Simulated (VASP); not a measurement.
# MgC2 (I4/mmm) in VASP: notebook, part 2 of 2

VASP 6.6.1.

## Step 3: Relaxation of cell and atoms, PBE

This run uses another cell than the first one, of 13.88 Å³/atom.

INCAR reads:

```
  PREC = Accurate
  ENCUT = 750
  EDIFF = 1E-7
  ISMEAR = 0
  SIGMA = 0.1
  LREAL = F
  LASPH = T
  NELM = 120
  ALGO = Normal
  ISIF = 3
  LWAVE = F
  LCHARG = F
  GGA = PE
  IBRION = 2
  NSW = 80
  EDIFFG = -0.05
  GGA_COMPAT = F
  NELMIN = 4
```

KPOINTS reads:

```
regular mesh
0
Gamma
  8 8 8
```

POSCAR reads:

```
MgC2
1.0
   -1.8476961254      1.8476961254      3.0498037645
    1.8476961254     -1.8476961254      3.0498037645
    1.8476961254      1.8476961254     -3.0498037645
Mg C
1 2
Direct
    0.0000000000      0.0000000000      0.0000000000
    0.4073486933      0.4073486933      0.0000000000
    0.5926513067      0.5926513067      0.0000000000
```

Potentials or basis: VASP PAW PBE potentials, release 64 (Mg_sv, C).

Started as:

```bash
$ cat potpaw_PBE.64/Mg_sv/POTCAR potpaw_PBE.64/C/POTCAR > POTCAR
$ mpirun -np 1 vasp_std > vasp.out
```

OUTCAR:

```text
PREC = Accurate
   ENCUT = 750
   EDIFF = 1E-7
   ISMEAR = 0
   LREAL = F
   LASPH = T
   NELM = 120
   ISIF = 3
   GGA = PE
   IBRION = 2
   NSW = 80
   EDIFFG = -0.05
   NELMIN = 4

 ion  position               nearest neighbor table
   1  0.000  0.000  0.000-
   2  0.407  0.407  0.000-   3 1.13
   3  0.593  0.593  0.000-   2 1.13

  LATTYP: Found a body centered tetragonal cell.
 ALAT       =     3.6953922508
 C/A-ratio  =     1.6505981274

  Lattice vectors:

 A1 = (  -1.8476961254,   1.8476961254,   3.0498037645)
 A2 = (   1.8476961254,  -1.8476961254,   3.0498037645)
 A3 = (   1.8476961254,   1.8476961254,  -3.0498037645)

Analysis of symmetry for initial positions (statically):
=====================================================================
 Subroutine PRICEL returns:
 Original cell was already a primitive cell.

 Routine SETGRP: Setting up the symmetry group for a
 body centered tetragonal supercell.

 Subroutine GETGRP returns: Found 16 space group operations
 (whereof 16 operations were pure point group operations)
 out of a pool of 16 trial point group operations.

The static configuration has the point symmetry D_4h.

Analysis of symmetry for dynamics (positions and initial velocities):
=====================================================================
 Subroutine PRICEL returns:
 Original cell was already a primitive cell.

 Routine SETGRP: Setting up the symmetry group for a
 body centered tetragonal supercell.

 Subroutine GETGRP returns: Found 16 space group operations
 (whereof 16 operations were pure point group operations)
 out of a pool of 16 trial point group operations.

The dynamic configuration has the point symmetry D_4h.

 Subroutine INISYM returns: Found 16 space group operations
 (whereof 16 operations are pure point group operations),
 and found     1 'primitive' translations

----------------------------------------------------------------------------------------

                                     Primitive cell

  volume of cell :      41.6479

  direct lattice vectors                    reciprocal lattice vectors
    -1.847696125  1.847696125  3.049803765     0.000000000  0.270607268  0.163944974
     1.847696125 -1.847696125  3.049803765     0.270607268  0.000000000  0.163944974
     1.847696125  1.847696125 -3.049803765     0.270607268  0.270607268  0.000000000

  length of vectors
     4.016125614  4.016125614  4.016125614     0.316395714  0.316395714  0.382696468

  position of ions in fractional coordinates (direct lattice)
     0.000000000  0.000000000  0.000000000
     0.407348693  0.407348693  0.000000000
     0.592651307  0.592651307  0.000000000

  ion indices of the primitive-cell ions
   primitive index   ion index
                 1           1
                 2           2
                 3           3

----------------------------------------------------------------------------------------

 KPOINTS: regular mesh

Automatic generation of k-mesh.
 Grid dimensions read from file:
 generate k-points for:    8    8    8
[... 67 lines left out ...]
   NSW    =     80    number of steps for IOM
   IBRION =      2    ionic relax: 0-MD 1-quasi-New 2-CG
   NFREE  =      1    steps in history (QN), initial steepest desc. (CG)
   ISIF   =      3    stress and relaxation
   ISYM   =      2    0-nonsym 1-usesym 2-fastsym
   POTIM  = 0.5000    time-step for ionic-motion
   TEBEG  =    0.0;   TEEND  =   0.0 temperature during run
   PSTRESS=    0.0 pullay stress
   NELECT =      18.0000    total number of electrons
   NUPDOWN=      -1.0000    fix difference up-down
   EMIN   =  10.00;   EMAX   =-10.00  energy-range for DOS
   EFERMI =   0.00;   METHOD = LEGACY
   ISMEAR =     0;   SIGMA  =   0.10  broadening in eV -4-tet -1-fermi 0-gaus
   EFERMI_NEDOS =   21; number of points for ismear=-14 and -15
   IALGO  =     38    algorithm
   IMIX   =      4    mixing-type and parameters
     AMIX     =   0.40;   BMIX     =  1.00
     AMIX_MAG =   1.60;   BMIX_MAG =  1.00
  volume/ion in A,a.u.               =      13.88        93.68
  Fermi-wavevector in a.u.,A,eV,Ry     =   1.237755  2.339018 20.844633  1.532037
  Thomas-Fermi vector in A             =   2.372309
   LORBIT       =      0    0 simple, 1 ext, 2 COOP (PROOUT), +10 PAW based schemes
   GGA     = PE    functional components
   LHFCALC =     F    Hartree Fock is set to
   AEXX    =    0.0000 exact exchange contribution
   IVDW    =     0    specifies the selected vdW correction
   LEPSILON=     F    determine dielectric tensor
   LRPA    =     F    only Hartree local field effects (RPA)
 conjugate gradient relaxation of ions
 non-spin polarized calculation
 Gauss-broadening in eV      SIGMA  =   0.10
  energy-cutoff  :      750.00
  volume of cell :       41.65
 maximum number of plane-waves:      1966
   NGX = 17   NGY = 17   NGZ = 17

--------------------------------------- Ionic step        1  -------------------------------------------

 number of electron      17.9999997 magnetization

 Free energy of the ion-electron system (eV)
  ---------------------------------------------------
  ext. energy  EPLUGINS =         0.00000000
  ---------------------------------------------------
  free energy    TOTEN  =       -17.44628004 eV

  energy without entropy =      -17.44628004  energy(sigma->0) =      -17.44628004

------------------------ aborting loop because EDIFF is reached ----------------------------------------

  FORCE on cell =-STRESS in cart. coord.  units (eV):
  Direction    XX          YY          ZZ          XY          YZ          ZX
  --------------------------------------------------------------------------------------
  -------------------------------------------------------------------------------------
  Total       -1.5871175     -1.5871175     12.3323356      0.0000000      0.0000000      0.0000000
  in kB      -61.0557641    -61.0557641    474.4199406      0.0000000      0.0000000      0.0000000
  external PRESSURE =     117.4361375 kB  Pullay stress =       0.0000000 kB
[... 92 lines left out ...]
  FREE ENERGIE OF THE ION-ELECTRON SYSTEM (eV)
  ---------------------------------------------------
  free  energy   TOTEN  =       -11.1858986993 eV

  energy  without entropy=      -11.1735198739  energy(sigma->0) =      -11.17970929

[... ionic steps 4 to 23 ...]

--------------------------------------- Ionic step       24  -------------------------------------------

 number of electron      18.0000006 magnetization

------------------------ aborting loop because EDIFF is reached ----------------------------------------
[... 69 lines left out ...]
--------------------------------------- Ionic step       26  -------------------------------------------

 number of electron      18.0000005 magnetization

 Free energy of the ion-electron system (eV)
  ---------------------------------------------------
  ext. energy  EPLUGINS =         0.00000000
  ---------------------------------------------------
  free energy    TOTEN  =       -18.64155186 eV

  energy without entropy =      -18.64155186  energy(sigma->0) =      -18.64155186

 E-fermi :   2.5151     XC(G=0):  -9.9161

 val. band max:        2.0691242535   @ k =   0.5000   0.5000   0.3750
 cond. band min:       3.7150331138   @ k =   0.5000   0.5000   0.0000
 fundamental gap:      1.6459088603
 Fermi energy:         2.5150792096

 k-point     1 :       0.0000    0.0000    0.0000
  band No.  band energies     occupation
      1     -72.1810      2.00000
      2     -38.9809      2.00000
      3     -38.9809      2.00000
      4     -38.8505      2.00000
      5     -11.7442      2.00000
      6      -1.8136      2.00000
      7      -0.1098      2.00000
      8       1.0901      2.00000
      9       1.0901      2.00000
     10       6.0383      0.00000
     11       6.0383      0.00000
     12       9.2395      0.00000
     13      12.6840      0.00000
[... 354 lines left out ...]
  band No.  band energies     occupation
      1     -72.1808      2.00000
      2     -38.9855      2.00000
      3     -38.9832      2.00000
      4     -38.8525      2.00000
      5     -10.9269      2.00000
      6      -3.2428      2.00000
      7      -0.8063      2.00000
      8      -0.4402      2.00000
      9       0.5127      2.00000
     10       6.7153      0.00000
     11       6.8654      0.00000
     12       9.6868      0.00000
     13      11.2298      0.00000

 [... further k-points ...]

------------------------ aborting loop because EDIFF is reached ----------------------------------------

  FORCE on cell =-STRESS in cart. coord.  units (eV):
  Direction    XX          YY          ZZ          XY          YZ          ZX
  --------------------------------------------------------------------------------------
  -------------------------------------------------------------------------------------
  Total        0.1472766      0.1472766     -0.0233330      0.0000000      0.0000000      0.0000000
  in kB        6.3892949      6.3892949     -1.0122569      0.0000000      0.0000000      0.0000000
  external PRESSURE =       3.9221110 kB  Pullay stress =       0.0000000 kB
[... 18 lines left out ...]
  FREE ENERGIE OF THE ION-ELECTRON SYSTEM (eV)
  ---------------------------------------------------
  free  energy   TOTEN  =       -18.6415518575 eV

  energy  without entropy=      -18.6415518575  energy(sigma->0) =      -18.64155186

 reached required accuracy - stopping structural energy minimisation
```

CONTCAR:

```text
MgC2
   1.00000000000000
    -1.8081675386397116    1.8081675386397116    2.8239303541106340
     1.8081675386397116   -1.8081675386397116    2.8239303541106340
     1.8081675386397116    1.8081675386397116   -2.8239303541106340
  Mg              C
     1     2
Direct
     0.0000000000000000    0.0000000000000000    0.0000000000000000
     0.3885336586910741    0.3885336586910741    0.0000000000000000
     0.6114663413089257    0.6114663413089257    0.0000000000000000

  0.00000000E+00  0.00000000E+00  0.00000000E+00
  0.00000000E+00  0.00000000E+00  0.00000000E+00
  0.00000000E+00  0.00000000E+00  0.00000000E+00
```

Wall time 7.3 min (1 thread of Intel Xeon 6975P-C (Granite Rapids), shared host); peak memory 0.23 GiB.

What came out:

```
Free energy                           : -18.6416 eV
Relaxed volume                        : 12.31 Å³/atom
Relaxed cell                          : a = 3.810 Å, b = 3.810 Å, c = 3.810 Å, α = 123.33°, β = 123.33°, γ = 84.32°
Space group after relaxing (to 0.1 Å) : I4/mmm (No. 139)
Pressure after relaxing               : 0.4 GPa
Largest force after relaxing          : 0.026 eV/Å
Band gap on the k mesh                : 1.65 eV (least direct gap 3.54 eV)
```

Forces on the atoms (eV/Å):
```
Mg   0.000  0.000  0.000
C    0.000  0.000 -0.026
C    0.000  0.000  0.026
```

Stress tensor (GPa, compression positive):
```
 0.64  0.00  0.00
 0.00  0.64  0.00
 0.00  0.00 -0.10
```

Final structure:
```yaml
crystal:
  lattice:
    - [-1.80817, 1.80817, 2.82393]
    - [1.80817, -1.80817, 2.82393]
    - [1.80817, 1.80817, -2.82393]
  atoms:
    - { symbol: Mg, position: [0.00000, 0.00000, 0.00000] }
    - { symbol: C, position: [0.38853, 0.38853, 0.00000] }
    - { symbol: C, position: [0.61147, 0.61147, 0.00000] }
```

Levels at points of the mesh, in eV from the valence-band top:
| k point | band 5 | band 6 | band 7 | band 8 | band 9 | band 10 | band 11 | band 12 | band 13 |
| --- | --- | --- | --- | --- | --- | --- | --- | --- | --- |
| (0.00, 0.00, 0.00) | -13.81 | -3.88 | -2.18 | -0.98 | -0.98 | 3.97 | 3.97 | 7.17 | 10.61 |
| (0.50, 0.00, 0.00) | -13.10 | -5.80 | -2.15 | -2.01 | -1.58 | 4.77 | 5.38 | 7.68 | 8.59 |
| (0.50, 0.50, 0.00) | -12.90 | -4.39 | -3.96 | -2.08 | -2.05 | 1.65 | 7.23 | 7.69 | 10.91 |
| (0.50, 0.50, 0.50) | -12.98 | -6.38 | -2.47 | -2.47 | -0.16 | 3.99 | 6.25 | 7.74 | 7.74 |

Caveat: the relaxation stopped at a loose force limit of 0.05 eV/Å, so its end isn't a converged minimum.
